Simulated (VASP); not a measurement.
# PbI2 in VASP: further runs

PbI2 is run at these levels: PBEsol+D3(BJ); tasks: single point, relaxation of the atoms.

All numbers are computed with VASP 6.6.1; they aren't measurements. Logs are shortened: lines on timing, memory, paths and dates and some standing lists are left out, and cuts for length are marked.

### 1 The cell of the first run

The cell holds a slab with vacuum, 3 atoms: a = 4.737 Å, b = 4.737 Å, c = 18.698 Å, α = 90.00°, β = 90.00°, γ = 120.00°.

### 2 Single point, PBEsol+D3(BJ)

Input file INCAR:

```
PREC = Accurate ; ENCUT = 520
EDIFF = 1E-6 ; ISMEAR = -1
SIGMA = 0.02 ; LREAL = F
LASPH = T ; NELM = 100
ALGO = Normal ; ISIF = 2
LWAVE = F ; LCHARG = F
GGA = PS ; IVDW = 12
NBANDS = 21
```

Input file KPOINTS:

```
regular mesh
0
Gamma
  6 6 1
```

Input file POSCAR:

```
PbI2
1.0
    4.7371999999      0.0000000000      0.0000000000
   -2.3685999999      4.1025355427      0.0000000000
    0.0000000000      0.0000000000     18.6978100000
I Pb
2 1
Direct
    0.3333333333      0.6666666667      0.5922775212
    0.6666666667      0.3333333333      0.4077224788
    0.0000000000      0.0000000000      0.5000000000
```

Potentials or basis: VASP PAW PBE potentials, release 64 (I, Pb_d).

The run is started by

```console
> cat potpaw_PBE.64/I/POTCAR potpaw_PBE.64/Pb_d/POTCAR > POTCAR
> mpirun -np 1 vasp_std > vasp.out
```

OUTCAR:

```text
PREC = Accurate
   ENCUT = 520
   EDIFF = 1E-6
   ISMEAR = -1
   LREAL = F
   LASPH = T
   NELM = 100
   ISIF = 2
   GGA = PS
   IVDW = 12
 IVDW          = 12

 ion  position               nearest neighbor table
   1  0.333  0.667  0.592-   3 3.23   3 3.23   3 3.23
   2  0.667  0.333  0.408-   3 3.23   3 3.23   3 3.23
   3  0.000  0.000  0.500-   1 3.23   2 3.23   1 3.23   2 3.23   2 3.23   1 3.23

  LATTYP: Found a hexagonal cell.
 ALAT       =     4.7371999999
 C/A-ratio  =     3.9470172254

  Lattice vectors:

 A1 = (   4.7371999999,   0.0000000000,   0.0000000000)
 A2 = (  -2.3685999999,   4.1025355427,   0.0000000000)
 A3 = (   0.0000000000,   0.0000000000,  18.6978100000)

Analysis of symmetry for initial positions (statically):
=====================================================================
 Subroutine PRICEL returns:
 Original cell was already a primitive cell.

 Routine SETGRP: Setting up the symmetry group for a
 hexagonal supercell.

 Subroutine GETGRP returns: Found 12 space group operations
 (whereof 12 operations were pure point group operations)
 out of a pool of 24 trial point group operations.

The static configuration has the point symmetry D_3d.

Analysis of symmetry for dynamics (positions and initial velocities):
=====================================================================
 Subroutine PRICEL returns:
 Original cell was already a primitive cell.

 Routine SETGRP: Setting up the symmetry group for a
 hexagonal supercell.

 Subroutine GETGRP returns: Found 12 space group operations
 (whereof 12 operations were pure point group operations)
 out of a pool of 24 trial point group operations.

The dynamic configuration has the point symmetry D_3d.

 Subroutine INISYM returns: Found 12 space group operations
 (whereof 12 operations are pure point group operations),
 and found     1 'primitive' translations

----------------------------------------------------------------------------------------

                                     Primitive cell

  volume of cell :     363.3832

  direct lattice vectors                    reciprocal lattice vectors
     4.737200000  0.000000000  0.000000000     0.211095162  0.121875848  0.000000000
    -2.368600000  4.102535543  0.000000000     0.000000000  0.243751697  0.000000000
     0.000000000  0.000000000 18.697810000     0.000000000  0.000000000  0.053482199

  length of vectors
[... 64 lines left out ...]
   ENCUT  =  520.0 eV  38.22 Ry    6.18 a.u.   8.81  8.81 34.77*2*pi/ulx,y,z
   NELM   =    100;   NELMIN=  2; NELMDL= -5     # of ELM steps
   EDIFF  = 0.1E-05   stopping-criterion for ELM
   LREAL  =      F    real-space projection
   EDIFFG = 0.1E-04   stopping-criterion for IOM
   NSW    =      0    number of steps for IOM
   IBRION =     -1    ionic relax: 0-MD 1-quasi-New 2-CG
   NFREE  =      0    steps in history (QN), initial steepest desc. (CG)
   ISIF   =      2    stress and relaxation
   ISYM   =      2    0-nonsym 1-usesym 2-fastsym
   POTIM  = 0.5000    time-step for ionic-motion
   TEBEG  =    0.0;   TEEND  =   0.0 temperature during run
   PSTRESS=    0.0 pullay stress
   NELECT =      28.0000    total number of electrons
   NUPDOWN=      -1.0000    fix difference up-down
   EMIN   =  10.00;   EMAX   =-10.00  energy-range for DOS
   EFERMI =   0.00;   METHOD = LEGACY
   ISMEAR =    -1;   SIGMA  =   0.02  broadening in eV -4-tet -1-fermi 0-gaus
   EFERMI_NEDOS =   21; number of points for ismear=-14 and -15
   IALGO  =     38    algorithm
   IMIX   =      4    mixing-type and parameters
     AMIX     =   0.40;   BMIX     =  1.00
     AMIX_MAG =   1.60;   BMIX_MAG =  1.00
  volume/ion in A,a.u.               =     121.13       817.41
  Fermi-wavevector in a.u.,A,eV,Ry     =   0.696636  1.316451  6.602930  0.485302
  Thomas-Fermi vector in A             =   1.779741
   LORBIT       =      0    0 simple, 1 ext, 2 COOP (PROOUT), +10 PAW based schemes
   GGA     = PS    functional components
   LHFCALC =     F    Hartree Fock is set to
   AEXX    =    0.0000 exact exchange contribution
   IVDW    =    12    specifies the selected vdW correction
   LEPSILON=     F    determine dielectric tensor
   LRPA    =     F    only Hartree local field effects (RPA)
 non-spin polarized calculation
  energy-cutoff  :      520.00
  volume of cell :      363.38
 maximum number of plane-waves:      9832
 NGX is ok and might be reduce to    36
   NGX = 17   NGY = 17   NGZ = 69

 number of electron      28.0000008 magnetization

 Free energy of the ion-electron system (eV)
  ---------------------------------------------------
  ext. energy  EPLUGINS =         0.00000000
  ---------------------------------------------------
  free energy    TOTEN  =        -9.26550496 eV

  energy without entropy =       -9.26550496  energy(sigma->0) =       -9.26550496

 E-fermi :  -2.9516     XC(G=0):  -3.3438

 val. band max:       -3.4375274644   @ k =   0.3333   0.3333   0.0000
 cond. band min:      -1.2091555174   @ k =   0.0000   0.0000   0.0000
 fundamental gap:      2.2283719470
 Fermi energy:        -2.9516451669

 k-point     1 :       0.0000    0.0000    0.0000
  band No.  band energies     occupation
      1     -19.2270      2.00000
      2     -19.2270      2.00000
      3     -19.2246      2.00000
      4     -19.2016      2.00000
      5     -19.2016      2.00000
      6     -15.1896      2.00000
[... 157 lines left out ...]
     20       3.8191      0.00000
     21       4.4193      0.00000

------------------------ aborting loop because EDIFF is reached ----------------------------------------

 Edisp (eV)   -0.55802

 E8    (eV) :    -0.3982

  FORCE on cell =-STRESS in cart. coord.  units (eV):
  Direction    XX          YY          ZZ          XY          YZ          ZX
  --------------------------------------------------------------------------------------
  -------------------------------------------------------------------------------------
  Total      -1.25151    -1.25151     0.04951    -0.00000     0.00000    -0.00000
  in kB      -5.51797    -5.51797     0.21830    -0.00000     0.00000    -0.00000
  external pressure =       -3.61 kB  Pullay stress =        0.00 kB

 VOLUME and BASIS-vectors are now :
 -----------------------------------------------------------------------------
  energy-cutoff  :      520.00
  volume of cell :      363.38
      direct lattice vectors                 reciprocal lattice vectors
     4.737200000  0.000000000  0.000000000     0.211095162  0.121875848  0.000000000
    -2.368600000  4.102535543  0.000000000     0.000000000  0.243751697  0.000000000
     0.000000000  0.000000000 18.697810000     0.000000000  0.000000000  0.053482199

 POSITION                                       TOTAL-FORCE (eV/Angst)
 -----------------------------------------------------------------------------------
     -0.00000      2.73502     11.07429        -0.000000      0.000000      0.021852
      2.36860      1.36751      7.62352         0.000000     -0.000000     -0.021852
      0.00000      0.00000      9.34891         0.000000      0.000000      0.000000
 -----------------------------------------------------------------------------------
    total drift:                               -0.000000     -0.000000      0.000000

  FREE ENERGIE OF THE ION-ELECTRON SYSTEM (eV)
  ---------------------------------------------------
  free  energy   TOTEN  =        -9.8235205528 eV

  energy  without entropy=       -9.8235205528  energy(sigma->0) =       -9.82352055
```

Run time: 64 s. Hardware: 1 thread of AMD EPYC 7R13 (Zen 3), shared host; peak memory 0.42 GiB.

What came out:

| Property | Result |
| --- | --- |
| Free energy | -9.8235 eV |
| Largest force | 0.022 eV/Å |
| Band gap on the k mesh | 2.23 eV, indirect (least direct gap 2.73 eV) |
| Dispersion energy per atom | -0.186 eV |

Forces on the atoms (eV/Å):
```
I    0.000  0.000  0.022
I    0.000  0.000 -0.022
Pb   0.000  0.000  0.000
```

Caveat: the PAW data sets were made with another functional, which shifts forces and pressure a little; spin-orbit coupling is left out, which moves the levels of the heavy elements.

### 3 Relaxation of the atoms, PBEsol+D3(BJ)

Input file INCAR:

```
PREC     = Accurate       # precision mode
ENCUT    = 520            # plane-wave cutoff, eV
EDIFF    = 1E-6           # SCF threshold, eV
ISMEAR   = -1             # smearing method
SIGMA    = 0.02           # smearing width, eV
LREAL    = F              # projectors in reciprocal space
LASPH    = T              # aspherical terms in the spheres
NELM     = 100            # most SCF steps
ALGO     = Normal         # electronic algorithm
ISIF     = 2              # what is computed and relaxed
LWAVE    = F              # write WAVECAR
LCHARG   = F              # write CHGCAR
GGA      = PS             # functional
IVDW     = 12             # dispersion correction
IBRION   = 2              # ionic algorithm
NSW      = 65             # ionic steps
EDIFFG   = -0.03          # ionic threshold
```

KPOINTS is that of step 2.

Input file POSCAR:

```
PbI2
1.0
    4.7372000000      0.0000000000      0.0000000000
   -2.3686000000      4.1025355426      0.0000000000
    0.0000000000      0.0000000000     18.6978100000
I Pb
2 1
Direct
    0.3333333330      0.6666666670      0.5988835060
    0.6666666670      0.3333333330      0.4011164940
    0.0000000000      0.0000000000      0.5000000000
```

Potentials or basis: VASP PAW PBE potentials, release 64 (I, Pb_d).

The run is started by

```console
> cat potpaw_PBE.64/I/POTCAR potpaw_PBE.64/Pb_d/POTCAR > POTCAR
> mpirun -np 1 vasp_std > vasp.out
```

Run time: 2.7 min. Hardware: 1 thread of AMD EPYC 7R13 (Zen 3), shared host; peak memory 0.46 GiB.

It converged, with:

```yaml
Free_energy: -9.8237 eV
Energy_gained_by_relaxing: 14.0 meV/atom
Ionic_steps: 5
Largest_force_after_relaxing: 0.003 eV/Å
Band_gap_on_the_k_mesh: 2.24 eV, indirect (least direct gap 2.74 eV)
Dispersion_energy_per_atom: -0.186 eV
```

Forces in eV/Å, atoms in the order of the input:
```
I    0.000  0.000 -0.003
I    0.000  0.000  0.003
Pb   0.000  0.000  0.000
```

Step by step:
```tsv
step	energy change (eV)	largest force (eV/Å)	pressure (GPa)
1	0.0000	0.3525	-0.86
2	-0.0112	0.3037	-0.79
3	-0.0344	0.1514	-0.59
4	-0.0327	0.1731	-0.15
5	-0.0419	0.0033	-0.39
```

Final structure:
```
I Pb
1.0
     4.73720    0.00000    0.00000
    -2.36860    4.10254    0.00000
     0.00000    0.00000   18.69781
I Pb
2 1
Direct
  0.33333 0.66667 0.59270
  0.66667 0.33333 0.40730
  0.00000 0.00000 0.50000
```

Levels at points of the mesh, in eV from the valence-band top:
| k point | band 10 | band 11 | band 12 | band 13 | band 14 | band 15 | band 16 | band 17 | band 18 |
| --- | --- | --- | --- | --- | --- | --- | --- | --- | --- |
| (0.00, 0.00, 0.00) | -0.93 | -0.70 | -0.68 | -0.68 | -0.49 | 2.24 | 3.33 | 3.33 | 5.76 |
| (0.50, 0.00, 0.00) | -1.82 | -1.50 | -0.64 | -0.64 | -0.48 | 3.25 | 4.26 | 4.70 | 5.90 |

Caveat: the PAW data sets were made with another functional, which shifts forces and pressure a little; spin-orbit coupling is left out, which moves the levels of the heavy elements.
